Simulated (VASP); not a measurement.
# MoPd under changes of volume

One of the cells (14.800 Å³/atom); the others are scaled copies at fixed shape and fractional positions:

```
Pd Mo
1.0
     1.36647    0.78893    4.57610
    -1.36647    0.78893    4.57610
     0.00000   -1.57786    4.57610
Pd Mo
1 1
Direct
  0.50000 0.50000 0.50000
  0.00000 0.00000 0.00000
```

The cell comes from a database or a generator and needn't be the stable form of this composition.

- Program: VASP 6.6.1
- Functional: PBEsol
- Potentials or basis: VASP PAW PBE potentials, release 64 (Pd, Mo_sv)
- Cutoff: 520 eV
- k mesh: 10 × 10 × 10
- Occupations: fermi-dirac, width 0.05 eV
- Spin: no spin polarisation

```tsv
volume (Å³/atom)	energy over the lowest point (meV/atom)	pressure (GPa)
14.208	20.00	11.2
14.504	4.81	5.3
14.800	0.00	0.0
15.096	?	?
15.392	17.09	-8.9
```

Question: What does the run at 15.096 Å³/atom give?

Answer: Energy over the lowest point 4.43 meV/atom; pressure -4.7 GPa.

Worked out: A Birch-Murnaghan fit of order 2 (a polynomial in V^(-2/3)) to the other rows has its minimum at 14.80 Å³/atom with B0 = V·E''(V) = 250 GPa at fixed shape and positions, which overstates the stiffness. It gives 4.34 meV/atom at 15.096 Å³/atom, against the run's 4.43, and -dE/dV = -4.7 GPa, against -4.7.

Energies are extrapolated to zero smearing.

Caveats: the PAW data sets were made with another functional, which shifts forces and pressure a little.

Cost: 4 timed runs behind this (PBEsol equation of state; inputs of 2 atoms) took 33 s of wall time each, on one MPI rank of Intel Xeon 6975P-C (Granite Rapids). Launch command: `mpirun -np 1 vasp_std > vasp.out`. The hosts were shared with other jobs, which can slow a run.
